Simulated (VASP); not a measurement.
# K2TiF6 (P-3m1) in VASP: single point with r2SCAN

Aim: the single point of K2TiF6 with r2SCAN.

Program: VASP 6.6.1. These are calculated values, not measurements. Logs are shortened: lines on timing, memory, paths and dates and some standing lists are left out, and cuts for length are marked.

### Step 1. The cell of the first run

The structure is trigonal, space group P-3m1 (No. 164). The conventional cell has a = 5.718 Å, b = 5.718 Å, c = 4.649 Å, α = 90.00°, β = 90.00°, γ = 120.00°. Within 3.7 Å of K (site symmetry 3m) lie 12 F at 2.81 to 3.03 Å and 3 Ti at 3.60 Å. Within 2.5 Å of Ti (site symmetry -3m) lie 6 F at 1.85 Å. Within 2.5 Å of F (site symmetry m) lie 1 Ti at 1.85 Å.

### Step 2. Single point, r2SCAN

Contents of POSCAR:

```
K2TiF6
1.0
    5.7177985200      0.0000000000      0.0000000000
   -2.8588992600      4.9517566800      0.0000000000
    0.0000000000      0.0000000000      4.6491881000
K Ti F
2 1 6
Direct
    0.3333300000      0.6666700000      0.6925400000
    0.6666700000      0.3333300000      0.3074600000
    0.0000000000      0.0000000000      0.0000000000
    0.1554900000      0.3109900000      0.2223700000
    0.6890100000      0.8445000000      0.2223700000
    0.1555000000      0.8445100000      0.2223700000
    0.3109900000      0.1554900000      0.7776300000
    0.8445000000      0.6890100000      0.7776300000
    0.8445100000      0.1555000000      0.7776300000
```

Contents of INCAR.step1:

```
SYSTEM = K2TiF6
PREC = Accurate ; ENCUT = 520
ISMEAR = -5 ; SIGMA = 0.1
LREAL = .False. ; LASPH = .True.
NELM = 100 ; LMAXMIX = 4
NBANDS = 46 ; GGA = PE
ALGO = Normal ; EDIFF = 1E-4
LWAVE = .True. ; LCHARG = .False.
```

Contents of INCAR.step2:

```
SYSTEM = K2TiF6
PREC = Accurate ; ENCUT = 520
EDIFF = 1E-6 ; ISMEAR = -1
SIGMA = 0.1 ; LREAL = .False.
LASPH = .True. ; NELM = 100
ALGO = Normal ; ISIF = 2
LWAVE = .False. ; LCHARG = .False.
LMAXMIX = 4 ; METAGGA = R2SCAN
LMIXTAU = .True. ; LORBIT = 11
NBANDS = 46 ; ISTART = 1
```

Contents of KPOINTS:

```
regular mesh
0
Gamma
  5 5 6
  0 0 0
```

Potentials or basis: VASP PAW PBE potentials, release 64 (K_sv, Ti_sv, F).

On the command line:

```console
$ cat potpaw_PBE.64/K_sv/POTCAR potpaw_PBE.64/Ti_sv/POTCAR potpaw_PBE.64/F/POTCAR > POTCAR
$ cp INCAR.step1 INCAR
$ mpirun -np 1 vasp_std > vasp.out
$ cp INCAR.step2 INCAR
$ mpirun -np 1 vasp_std > vasp.out
```

OUTCAR:

```text
SYSTEM = K2TiF6
   PREC = Accurate
   ENCUT = 520
   EDIFF = 1E-6
   ISMEAR = -1
   LREAL = .False.
   LASPH = .True.
   NELM = 100
   ISIF = 2
   METAGGA = R2SCAN
   LORBIT = 11
   ISTART = 1

 ion  position               nearest neighbor table
   1  0.333  0.667  0.693-   6 2.81   4 2.81   5 2.81   2 3.76   2 3.76   2 3.76
   2  0.667  0.333  0.307-   9 2.81   8 2.81   7 2.81   1 3.76   1 3.76   1 3.76
   3  0.000  0.000  0.000-   4 1.85   8 1.85   5 1.85   9 1.85   7 1.85   6 1.85
   4  0.155  0.311  0.222-   3 1.85   1 2.81
   5  0.689  0.844  0.222-   3 1.85   1 2.81
   6  0.156  0.845  0.222-   3 1.85   1 2.81
   7  0.311  0.155  0.778-   3 1.85   2 2.81
   8  0.844  0.689  0.778-   3 1.85   2 2.81
   9  0.845  0.156  0.778-   3 1.85   2 2.81

  LATTYP: Found a hexagonal cell.
 ALAT       =     5.7177985200
 C/A-ratio  =     0.8131080666

  Lattice vectors:

 A1 = (   5.7177985200,   0.0000000000,   0.0000000000)
 A2 = (  -2.8588992600,   4.9517566800,   0.0000000000)
 A3 = (   0.0000000000,   0.0000000000,   4.6491881000)

Analysis of symmetry for initial positions (statically):
=====================================================================
 Subroutine PRICEL returns:
 Original cell was already a primitive cell.

 Routine SETGRP: Setting up the symmetry group for a
 hexagonal supercell.

 Subroutine GETGRP returns: Found  2 space group operations
 (whereof  2 operations were pure point group operations)
 out of a pool of 24 trial point group operations.

The static configuration has the point symmetry C_2 .

Analysis of symmetry for dynamics (positions and initial velocities):
=====================================================================
 Subroutine PRICEL returns:
 Original cell was already a primitive cell.

 Routine SETGRP: Setting up the symmetry group for a
 hexagonal supercell.

 Subroutine GETGRP returns: Found  2 space group operations
 (whereof  2 operations were pure point group operations)
 out of a pool of 24 trial point group operations.

The dynamic configuration has the point symmetry C_2 .

 Subroutine INISYM returns: Found  2 space group operations
 (whereof  2 operations are pure point group operations),
 and found     1 'primitive' translations

----------------------------------------------------------------------------------------

[... 119 lines left out ...]
   EMIN   =  10.00;   EMAX   =-10.00  energy-range for DOS
   EFERMI =   0.00;   METHOD = LEGACY
   ISMEAR =    -1;   SIGMA  =   0.10  broadening in eV -4-tet -1-fermi 0-gaus
   EFERMI_NEDOS =   21; number of points for ismear=-14 and -15
   IALGO  =     38    algorithm
   IMIX   =      4    mixing-type and parameters
     AMIX     =   0.40;   BMIX     =  1.00
     AMIX_MAG =   1.60;   BMIX_MAG =  1.00
  volume/ion in A,a.u.               =      14.63        98.70
  Fermi-wavevector in a.u.,A,eV,Ry     =   1.338846  2.530052 24.388555  1.792508
  Thomas-Fermi vector in A             =   2.467284
   LORBIT       =     11    0 simple, 1 ext, 2 COOP (PROOUT), +10 PAW based schemes
   METAGGA = R2SCAN    functional components
   LHFCALC =     F    Hartree Fock is set to
   AEXX    =    0.0000 exact exchange contribution
   IVDW    =     0    specifies the selected vdW correction
   LEPSILON=     F    determine dielectric tensor
   LRPA    =     F    only Hartree local field effects (RPA)
 non-spin polarized calculation
  energy-cutoff  :      520.00
  volume of cell :      131.63
 maximum number of plane-waves:      3563
 NGX is ok and might be reduce to    48
   NGX = 21   NGY = 21   NGZ = 17

 number of electron      71.9999995 magnetization

 Free energy of the ion-electron system (eV)
  ---------------------------------------------------
  ext. energy  EPLUGINS =         0.00000000
  ---------------------------------------------------
  free energy    TOTEN  =       -75.22471260 eV

  energy without entropy =      -75.22471260  energy(sigma->0) =      -75.22471260

 E-fermi :  -0.4044     XC(G=0):  -9.7189

 val. band max:       -2.8493878782   @ k =  -0.2000   0.2000   0.3333
 cond. band min:       2.8540162359   @ k =   0.0000   0.0000   0.0000
 fundamental gap:      5.7034041141
 Fermi energy:        -0.4043996286

 k-point     1 :       0.0000    0.0000    0.0000
  band No.  band energies     occupation
      1     -59.9728      2.00000
      2     -35.3290      2.00000
      3     -35.3290      2.00000
      4     -35.2853      2.00000
      5     -29.3369      2.00000
      6     -29.2833      2.00000
[... 1165 lines left out ...]
     45       9.6745      0.00000
     46       9.8882      0.00000

 [... further k-points ...]
[... 5 lines left out ...]
  --------------------------------------------------------------------------------------
  -------------------------------------------------------------------------------------
  Total        1.7201593      1.7200922      1.5652341     -0.0000568     -0.0000227      0.0000394
  in kB       20.9369771     20.9361613     19.0513002     -0.0006912     -0.0002768      0.0004793
  external PRESSURE =      20.3081462 kB  Pullay stress =       0.0000000 kB

 VOLUME and BASIS-vectors are now :
 -----------------------------------------------------------------------------
  energy-cutoff  :      520.00
  volume of cell :      131.63
      direct lattice vectors                 reciprocal lattice vectors
     5.717798520  0.000000000  0.000000000     0.174892486  0.100974267  0.000000000
    -2.858899260  4.951756680  0.000000000     0.000000000  0.201948534  0.000000000
     0.000000000  0.000000000  4.649188100     0.000000000  0.000000000  0.215091319

 POSITION                                       TOTAL-FORCE (eV/Angst)
 -----------------------------------------------------------------------------------
     -0.00003      3.30119      3.21975         0.000066     -0.000038      0.024367
      2.85893      1.65057      1.42944        -0.000066      0.000039     -0.024367
      0.00000      0.00000      0.00000         0.000003      0.000005      0.000000
     -0.00003      1.53995      1.03384         0.000018      0.546894      0.401154
      1.52528      4.18176      1.03384        -0.473673     -0.273370      0.401156
     -1.52525      4.18181      1.03384         0.473639     -0.273519      0.401157
      1.33365      0.76995      3.61535         0.473615      0.273463     -0.401154
      2.85887      3.41181      3.61535         0.000091     -0.546898     -0.401156
      4.38418      0.77000      3.61535        -0.473694      0.273423     -0.401157
 -----------------------------------------------------------------------------------
    total drift:                                0.000002      0.000004     -0.000000

  FREE ENERGIE OF THE ION-ELECTRON SYSTEM (eV)
  ---------------------------------------------------
  free  energy   TOTEN  =       -75.2247126031 eV

  energy  without entropy=      -75.2247126030  energy(sigma->0) =      -75.22471260

 total charge

# of ion       s       p       d       tot
------------------------------------------
    1        1.954   5.679   0.016   7.648
    2        1.954   5.679   0.016   7.648
    3        2.234   6.355   1.664  10.253
    4        1.745   4.392   0.000   6.137
    5        1.745   4.392   0.000   6.137
    6        1.745   4.392   0.000   6.137
    7        1.745   4.392   0.000   6.137
    8        1.745   4.392   0.000   6.137
    9        1.745   4.392   0.000   6.137
--------------------------------------------------
tot         16.610  44.067   1.695  62.372
```

OSZICAR.step1:

```text
N       E                     dE             d eps       ncg     rms          rms(c)
DAV:   1     0.804387602752E+03    0.80439E+03   -0.38401E+04  4416   0.161E+03
DAV:   2     0.185504002219E+02   -0.78584E+03   -0.76210E+03  5374   0.467E+02
DAV:   3    -0.556548053249E+02   -0.74205E+02   -0.73896E+02  5184   0.150E+02
DAV:   4    -0.593494173545E+02   -0.36946E+01   -0.36853E+01  6866   0.293E+01
DAV:   5    -0.595056014353E+02   -0.15618E+00   -0.15612E+00  6314   0.496E+00    0.261E+01
DAV:   6    -0.496492908338E+02    0.98563E+01   -0.34192E+01  6058   0.588E+01    0.775E+00
DAV:   7    -0.500008669293E+02   -0.35158E+00   -0.55927E+00  5526   0.129E+01    0.744E+00
DAV:   8    -0.499905591918E+02    0.10308E-01   -0.48064E-01  6274   0.599E+00    0.156E+00
DAV:   9    -0.499937516265E+02   -0.31924E-02   -0.10612E-01  5598   0.243E+00    0.120E+00
DAV:  10    -0.499850305184E+02    0.87211E-02   -0.57109E-02  6140   0.130E+00    0.444E-01
DAV:  11    -0.499844115607E+02    0.61896E-03   -0.74436E-03  6552   0.901E-01    0.167E-01
DAV:  12    -0.499840733326E+02    0.33823E-03   -0.24942E-03  5624   0.607E-01    0.120E-01
DAV:  13    -0.499839620961E+02    0.11124E-03   -0.38892E-04  4412   0.204E-01    0.104E-02
DAV:  14    -0.499839690303E+02   -0.69341E-05   -0.58521E-05  3426   0.435E-02
   1 F= -.49983969E+02 E0= -.49983969E+02  d E =0.000000E+00
```

Wall time 13 min (1 thread of Intel Xeon Platinum 8488C (Sapphire Rapids), shared host); peak memory 0.46 GiB.

Results:

| Item | Value |
| --- | --- |
| Free energy | -75.2247 eV |
| Pressure | 2.0 GPa |
| Largest force | 0.678 eV/Å |
| Band gap on the k mesh | 5.70 eV, indirect (least direct gap 5.72 eV) |
| Valence electrons inside the program's atomic spheres | K 7.65; Ti 10.25; F 6.14 |

Forces on the atoms (eV/Å):
```
K    0.000  0.000  0.024
K    0.000  0.000 -0.024
Ti   0.000  0.000  0.000
F    0.000  0.547  0.401
F   -0.474 -0.273  0.401
F    0.474 -0.274  0.401
F    0.474  0.273 -0.401
F    0.000 -0.547 -0.401
F   -0.474  0.273 -0.401
```

Stress tensor (GPa, compression positive):
```
2.09 0.00 0.00
0.00 2.09 0.00
0.00 0.00 1.91
```

Caveat: the PAW data sets were made with another functional, which shifts forces and pressure a little. A k mesh can miss the band edges.
